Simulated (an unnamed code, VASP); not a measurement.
# BaC2: VASP beside the unnamed code

Wanted: the spread between two codes on one cell, functional and k mesh. The cell is taken from a series of VASP runs on this material, whose earlier steps may have relaxed, scaled or displaced it; both programs get it as it stands.

Calculated with the unnamed code; plane waves, with VASP 6.6.1 beside it; zone-centre phonons at LDA.

### Step 1. Starting point

The structure is tetragonal, space group I4/mmm (No. 139). The conventional cell has a = 4.407 Å, b = 4.407 Å, c = 7.269 Å, α = 90.00°, β = 90.00°, γ = 90.00°. Ba has 10 C at 3.01 to 3.18 Å nearest. C has 1 C at 1.26 Å and 5 Ba at 3.01 to 3.18 Å nearest. Farther neighbours are not listed.

Structure file:

```cif
data_structure
_symmetry_space_group_name_H-M 'I4/mmm'
_symmetry_Int_Tables_number 139
_cell_length_a 4.4070
_cell_length_b 4.4070
_cell_length_c 7.2690
_cell_angle_alpha 90.000
_cell_angle_beta 90.000
_cell_angle_gamma 90.000
_cell_volume 141.18
loop_
_atom_site_label
_atom_site_type_symbol
_atom_site_symmetry_multiplicity
_atom_site_Wyckoff_symbol
_atom_site_fract_x
_atom_site_fract_y
_atom_site_fract_z
_atom_site_occupancy
Ba1 Ba 2 a 0.00000 0.00000 0.00000 1
C1 C 4 e 0.50000 0.50000 0.08652 1
```

### Step 2. VASP: zone-centre phonons, LDA

Second derivatives magnify differences that forces hide, and they need a tight electronic threshold.

Lines of VASP's logs that name or quote its potential files are left out.

Contents of INCAR:

```
SYSTEM = BaC2
PREC = Accurate
ENCUT = 520
EDIFF = 1E-08
NELM = 100
ISMEAR = 0
SIGMA = 0.02
LREAL = .FALSE.
ALGO = Normal
GGA = CA
NBANDS = 15
LORBIT = 11
LWAVE = .FALSE.
LCHARG = .FALSE.
KPAR = 4
IBRION = 8
LEPSILON = .TRUE.
```

Contents of POSCAR:

```
BaC2
1.0
   -2.2035210000      2.2035210000      3.6344930000
    2.2035210000     -2.2035210000      3.6344930000
    2.2035210000      2.2035210000     -3.6344930000
Ba C
1 2
Direct
    0.0000000000      0.0000000000      0.0000000000
    0.5865157192      0.5865157192      0.0000000000
    0.4134842808      0.4134842808      0.0000000000
```

Contents of KPOINTS:

```
Automatic mesh
0
Gamma
12 12 12
0 0 0
```

PAW data sets: Ba_sv and C (LDA family, release 64).

Run with:

```console
mpirun -np 4 vasp_std
```

Numbers of over 12 decimals in the logs are rounded to 6 here.

The log of the run:

```text
[banner, memory and clock lines left out]
running    4 mpi-ranks, on    1 nodes
 distrk:  each k-point on    1 cores,    4 groups
 distr:  one band on    1 cores,    1 groups

 POSCAR found type information on POSCAR BaC
 POSCAR found :  2 types and       3 ions
 LDA part: xc-table for (Slater(with rela. corr.)+CA(PZ))
 , standard interpolation
 POSCAR, INCAR and KPOINTS ok, starting setup
 FFT: planning ... GRIDC
 FFT: planning ... GRID_SOFT
 FFT: planning ... GRID
 WAVECAR not read
 entering main loop
       N       E                     dE             d eps       ncg     rms          rms(c)
DAV:   1     0.817049946938E+02    0.81705E+02   -0.81779E+03  4890   0.105E+03
DAV:   2    -0.194473412845E+02   -0.10115E+03   -0.94935E+02  6810   0.192E+02
DAV:   3    -0.251613393035E+02   -0.57140E+01   -0.56930E+01  6578   0.486E+01
DAV:   4    -0.252698941749E+02   -0.10855E+00   -0.10852E+00  7174   0.658E+00
DAV:   5    -0.252714213050E+02   -0.15271E-02   -0.15271E-02  6690   0.631E-01    0.890E+00
DAV:   6    -0.219529371455E+02    0.33185E+01   -0.72152E+00  6017   0.136E+01    0.439E+00
DAV:   7    -0.217576619406E+02    0.19528E+00   -0.17039E+00  7267   0.698E+00    0.187E+00
DAV:   8    -0.217537752795E+02    0.38867E-02   -0.23280E-01  5989   0.271E+00    0.568E-01
DAV:   9    -0.217428523254E+02    0.10923E-01   -0.43680E-02  6465   0.125E+00    0.939E-02
DAV:  10    -0.217433208778E+02   -0.46855E-03   -0.34490E-03  6099   0.353E-01    0.985E-02
DAV:  11    -0.217433476971E+02   -0.26819E-04   -0.22913E-04  6642   0.103E-01    0.149E-02
DAV:  12    -0.217433477358E+02   -0.38631E-07   -0.24918E-05  6186   0.337E-02    0.146E-02
DAV:  13    -0.217433470606E+02    0.67520E-06   -0.62434E-06  6432   0.161E-02    0.295E-03
DAV:  14    -0.217433470842E+02   -0.23652E-07   -0.57873E-07  6185   0.503E-03    0.240E-03
DAV:  15    -0.217433470687E+02    0.15475E-07   -0.34217E-08  6453   0.128E-03    0.694E-04
DAV:  16    -0.217433470685E+02    0.24238E-09   -0.39159E-09  4587   0.377E-04
   1 F= -.21743347E+02 E0= -.21743347E+02  d E =-.199711E-22
 Linear response reoptimize wavefunctions to high precision
DAV:   1    -0.217433470673E+02    0.12033E-08   -0.14034E-09  4937   0.284E-04
DAV:   2    -0.217433470673E+02   -0.13188E-10   -0.28669E-10  3607   0.113E-04
 Linear response G [H, r] |phi>, progress :
  Direction:   1
       N       E                     dE             d eps       ncg     rms
RMM:   1    -0.619568722916E+02   -0.61957E+02    0.38187E+02 10475   0.849E+01
RMM:   2    -0.656086270425E+02   -0.36518E+01   -0.11244E+01  9101   0.163E+01
RMM:   3    -0.660400413647E+02   -0.43141E+00   -0.19199E+00 10979   0.465E+00
RMM:   4    -0.660831755576E+02   -0.43134E-01   -0.16133E-01 11497   0.123E+00
RMM:   5    -0.660867720389E+02   -0.35965E-02   -0.18903E-02 11663   0.388E-01
RMM:   6    -0.660873386659E+02   -0.56663E-03   -0.20184E-03 11792   0.127E-01
RMM:   7    -0.660874066501E+02   -0.67984E-04    0.12493E-04 12129   0.450E-02
RMM:   8    -0.660874138312E+02   -0.71810E-05   -0.22591E-04 12185   0.146E-02
RMM:   9    -0.660874148256E+02   -0.99445E-06   -0.47345E-06 12211   0.535E-03
RMM:  10    -0.660874148950E+02   -0.69370E-07   -0.31465E-05 12016   0.239E-03
RMM:  11    -0.660874149039E+02   -0.88434E-08   -0.36168E-06 11525   0.145E-03
RMM:  12    -0.660874149501E+02   -0.46230E-07   -0.15405E-05  9940   0.114E-03
RMM:  13    -0.660874148779E+02    0.72155E-07   -0.79944E-06  8274   0.104E-03
RMM:  14    -0.660874149352E+02   -0.57273E-07    0.25534E-06  7390   0.101E-03
RMM:  15    -0.660874149398E+02   -0.46157E-08   -0.15345E-05  6918   0.100E-03
RMM:  16    -0.660874149354E+02    0.43672E-08   -0.13569E-05  6581   0.997E-04
 Linear response G [H, r] |phi>, progress :
  Direction:   2
       N       E                     dE             d eps       ncg     rms
RMM:   1    -0.622275148149E+02   -0.62228E+02    0.38435E+02 10438   0.850E+01
RMM:   2    -0.659451504040E+02   -0.37176E+01   -0.11276E+01  9070   0.159E+01
RMM:   3    -0.663702784727E+02   -0.42513E+00   -0.20170E+00 10888   0.459E+00
RMM:   4    -0.664118353669E+02   -0.41557E-01   -0.18461E-01 11317   0.121E+00
RMM:   5    -0.664151180907E+02   -0.32827E-02   -0.21216E-02 11511   0.386E-01
RMM:   6    -0.664157819331E+02   -0.66384E-03   -0.25749E-03 11615   0.127E-01
RMM:   7    -0.664158604490E+02   -0.78516E-04   -0.93128E-05 11925   0.450E-02
RMM:   8    -0.664158701692E+02   -0.97202E-05   -0.44662E-05 11949   0.149E-02
RMM:   9    -0.664158709040E+02   -0.73484E-06    0.31967E-05 11841   0.569E-03
RMM:  10    -0.664158710517E+02   -0.14770E-06    0.85224E-06 11655   0.266E-03
RMM:  11    -0.664158711268E+02   -0.75085E-07   -0.22745E-05 11084   0.168E-03
RMM:  12    -0.664158711512E+02   -0.24363E-07   -0.22855E-05  9554   0.136E-03
RMM:  13    -0.664158711578E+02   -0.65977E-08   -0.62935E-05  8163   0.125E-03
RMM:  14    -0.664158712073E+02   -0.49552E-07   -0.32287E-05  7386   0.121E-03
[...]
dielectric tensor                  component  1 :     3.369    -0.057    -0.077
 Linear response to external field, progress :
  Direction:   2
       N       E                     dE             d eps       ncg     rms          rms(c)
RMM:   1    -0.518014243475E+00   -0.51801E+00   -0.16372E+00 18551   0.347E+00
[...]
RMM:   1    -0.191610570265E+00   -0.19161E+00    0.16022E-01 15410   0.249E+00
RMM:   2    -0.199052232672E+00   -0.74417E-02   -0.25822E-02 15356   0.579E-01    0.887E-02
RMM:   3    -0.200016317854E+00   -0.96409E-03   -0.13427E-03 18142   0.159E-01    0.599E-02
RMM:   4    -0.200465723836E+00   -0.44941E-03   -0.13187E-04 16514   0.720E-02    0.885E-03
RMM:   5    -0.200526991376E+00   -0.61268E-04   -0.15339E-05 19020   0.191E-02    0.575E-03
RMM:   6    -0.200603835531E+00   -0.76844E-04   -0.17659E-06 18218   0.783E-03    0.809E-04
RMM:   7    -0.200596203369E+00    0.76322E-05   -0.22149E-07 19981   0.202E-03    0.560E-04
RMM:   8    -0.200601617214E+00   -0.54138E-05   -0.33617E-08 19268   0.754E-04    0.296E-05
RMM:   9    -0.200601081074E+00    0.53614E-06    0.24177E-08 21321   0.252E-04    0.440E-05
RMM:  10    -0.200601307962E+00   -0.22689E-06    0.27842E-09 19848   0.116E-04    0.541E-06
RMM:  11    -0.200601230435E+00    0.77527E-07    0.16153E-09 21120   0.578E-05    0.336E-06
RMM:  12    -0.200601239240E+00   -0.88055E-08   -0.66251E-09 20527   0.397E-05    0.108E-06
 first order change of Fermi-energy   0.24466E-04
 force on displaced ion       1 direction 1 :  -1.388  -0.000  -0.000
 Born effective charge ion    1 direction 1 :   2.524   0.000   0.000
 Linear response progress:
  Degree of freedom:   2/  4
       N       E                     dE             d eps       ncg     rms          rms(c)
RMM:   1    -0.192584045042E+00   -0.19258E+00    0.18082E-01  8920   0.246E+00
RMM:   2    -0.199492125523E+00   -0.69081E-02   -0.25233E-02  8946   0.556E-01    0.886E-02
RMM:   3    -0.200351045760E+00   -0.85892E-03   -0.18986E-03 10443   0.174E-01    0.607E-02
RMM:   4    -0.200499207193E+00   -0.14816E-03   -0.15867E-04 10448   0.612E-02    0.355E-02
RMM:   5    -0.200768140882E+00   -0.26893E-03   -0.31999E-05  9369   0.384E-02    0.446E-03
RMM:   6    -0.200781053349E+00   -0.12912E-04   -0.44061E-06 10434   0.101E-02    0.305E-03
RMM:   7    -0.200821552690E+00   -0.40499E-04   -0.59925E-07 10639   0.415E-03    0.521E-04
RMM:   8    -0.200818586142E+00    0.29665E-05   -0.91520E-08 11290   0.124E-03    0.175E-04
RMM:   9    -0.200818885467E+00   -0.29932E-06    0.41503E-09 10986   0.485E-04    0.376E-05
RMM:  10    -0.200818863169E+00    0.22298E-07    0.39951E-08 11947   0.187E-04    0.239E-05
RMM:  11    -0.200818947793E+00   -0.84624E-07   -0.91572E-09 11812   0.747E-05    0.794E-06
RMM:  12    -0.200818968772E+00   -0.20978E-07    0.58270E-09 11997   0.395E-05    0.253E-06
RMM:  13    -0.200818874034E+00    0.94738E-07    0.33408E-09 11483   0.279E-05    0.411E-07
RMM:  14    -0.200818989322E+00   -0.11529E-06    0.20775E-10 10036   0.236E-05    0.442E-07
RMM:  15    -0.200818944896E+00    0.44425E-07   -0.22151E-10  8119   0.223E-05    0.122E-07
RMM:  16    -0.200818991056E+00   -0.46160E-07   -0.39004E-09  7045   0.219E-05    0.627E-08
 first order change of Fermi-energy   0.19439E-05
 force on displaced ion       1 direction 3 :   0.000   0.000  -2.195
 Born effective charge ion    1 direction 3 :   0.000   0.000   2.427
 Linear response progress:
  Degree of freedom:   3/  4
       N       E                     dE             d eps       ncg     rms          rms(c)
RMM:   1    -0.115000737411E+00   -0.11500E+00    0.17834E-02 27958   0.162E+00
RMM:   2    -0.114555606081E+00    0.44513E-03   -0.31134E-03 24675   0.285E-01    0.223E-01
RMM:   3    -0.114602957067E+00   -0.47351E-04   -0.93303E-04 26074   0.152E-01    0.113E-01
RMM:   4    -0.115311855284E+00   -0.70890E-03   -0.61821E-04 26506   0.120E-01    0.248E-02
RMM:   5    -0.115164582403E+00    0.14727E-03   -0.48609E-05 29871   0.285E-02    0.272E-03
RMM:   6    -0.115204136068E+00   -0.39554E-04   -0.67138E-06 31621   0.888E-03    0.170E-03
RMM:   7    -0.115182687797E+00    0.21448E-04   -0.66715E-07 31876   0.310E-03    0.355E-04
RMM:   8    -0.115186493509E+00   -0.38057E-05   -0.11647E-06 34578   0.101E-03    0.126E-04
RMM:   9    -0.115186186661E+00    0.30685E-06    0.21087E-07 34768   0.317E-04    0.297E-05
RMM:  10    -0.115186087575E+00    0.99087E-07   -0.43467E-07 36518   0.115E-04    0.114E-05
RMM:  11    -0.115186146843E+00   -0.59268E-07   -0.15717E-07 37399   0.427E-05    0.307E-06
RMM:  12    -0.115186156259E+00   -0.94167E-08   -0.33884E-08 37311   0.221E-05    0.202E-06
 first order change of Fermi-energy   0.61312E-03
 force on displaced ion       2 direction 1 :  -0.839  -0.000   0.000
 Born effective charge ion    2 direction 1 :  -1.262   0.000   0.000
 Linear response progress:
  Degree of freedom:   4/  4
       N       E                     dE             d eps       ncg     rms          rms(c)
RMM:   1    -0.145336940174E+00   -0.14534E+00    0.12368E-01 10735   0.213E+00
RMM:   2    -0.141571193252E+00    0.37657E-02   -0.10434E-02  8637   0.506E-01    0.420E-01
RMM:   3    -0.137649705946E+00    0.39215E-02   -0.12781E-02  8572   0.457E-01    0.185E-01
RMM:   4    -0.138027631460E+00   -0.37793E-03   -0.11950E-03  9275   0.144E-01    0.945E-02
RMM:   5    -0.138377362729E+00   -0.34973E-03   -0.13290E-04  9686   0.487E-02    0.421E-02
RMM:   6    -0.138632774998E+00   -0.25541E-03   -0.25618E-05  9834   0.241E-02    0.587E-03
RMM:   7    -0.138629742797E+00    0.30322E-05   -0.68217E-07 10549   0.916E-03    0.224E-03
RMM:   8    -0.138631835775E+00   -0.20930E-05   -0.53878E-06 11023   0.373E-03    0.481E-04
RMM:   9    -0.138633043985E+00   -0.12082E-05   -0.29726E-06 11683   0.118E-03    0.258E-04
RMM:  10    -0.138633532916E+00   -0.48893E-06   -0.16556E-06 11484   0.500E-04    0.555E-05
RMM:  11    -0.138633393068E+00    0.13985E-06   -0.20153E-07 12317   0.184E-04    0.295E-05
RMM:  12    -0.138633360647E+00    0.32421E-07   -0.37796E-07 12132   0.807E-05    0.613E-06
RMM:  13    -0.138633430702E+00   -0.70055E-07   -0.12034E-07 12518   0.423E-05    0.244E-06
RMM:  14    -0.138633365764E+00    0.64938E-07   -0.70138E-08 12365   0.275E-05    0.113E-06
RMM:  15    -0.138633447580E+00   -0.81816E-07   -0.32278E-08 10770   0.230E-05    0.449E-07
RMM:  16    -0.138633499011E+00   -0.51431E-07   -0.17497E-08  8607   0.218E-05    0.156E-07
RMM:  17    -0.138633476772E+00    0.22239E-07   -0.17617E-08  7403   0.215E-05    0.387E-08
 first order change of Fermi-energy   0.64387E+00
 force on displaced ion       2 direction 3 :   0.000   0.000 -77.363
 Born effective charge ion    2 direction 3 :   0.000   0.000  -1.213
 Born effective charges drift removed
 Linear response finished
```

(Continued in part 2 of 2.)

[Lines on the potential files, build, host, timing and source positions are cut from VASP's logs without a mark.]

[Logs are printed without paths, hosts, clocks, repeated set-up lines and the standing remarks that a program may print on its own settings, such as how far it seeks lower states.]

[Hosts, paths, dates, database ids (printed as entryN), source tags and the programs' standing remarks are cut or masked in the printed files.]
